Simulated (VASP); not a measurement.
**PdPt: band structure with PBEsol**

The system is PdPt, a slab with vacuum.

```xyz
6
Lattice="2.7668 0.0000 0.0000 -1.3834 2.3961 0.0000 0.0000 0.0000 26.4009" Properties=species:S:1:pos:R:3 pbc="T T T"
Pt    0.0000    1.5974    7.5000
Pt    0.0000    0.0000   12.0604
Pt    1.3834    0.7987   16.6207
Pd    1.3834    0.7987    9.7802
Pd    0.0000    1.5974   14.3406
Pd    0.0000    0.0000   18.9009
```

| Property | Result |
| --- | --- |
| Program | VASP 6.6.1 |
| Task | band structure |
| Functional | PBEsol |
| Potentials or basis | VASP PAW PBE potentials, release 64 (Pt, Pd) |
| Cutoff | 520 eV |
| k mesh | 8 × 8 × 1 |
| Occupations | fermi-dirac, width 0.05 eV |
| Spin | spin-orbit coupling, no magnetisation |
| Dipole correction | yes |
| Further INCAR settings | ALGO = Normal; EDIFF = 1e-06; NBANDS = 76 |

- Largest force: 0.200 eV/Å
- Valence electrons inside the program's atomic spheres: Pt 9.07, 9.20, 9.19; Pd 9.43, 9.44, 9.30

Forces in eV/Å, atoms in the order of the input:
```
Pt   0.000  0.000  0.155
Pt   0.000  0.000 -0.003
Pt   0.000  0.000 -0.085
Pd   0.000  0.000  0.146
Pd   0.000  0.000 -0.013
Pd   0.000  0.000 -0.200
```

It took 28 min on 1 thread of Intel(R) Xeon(R) 6975P-C (Granite Rapids), with other jobs on the host, peak memory 0.97 GiB.

Caveat: the PAW data sets were made with another functional, which shifts forces and pressure a little.
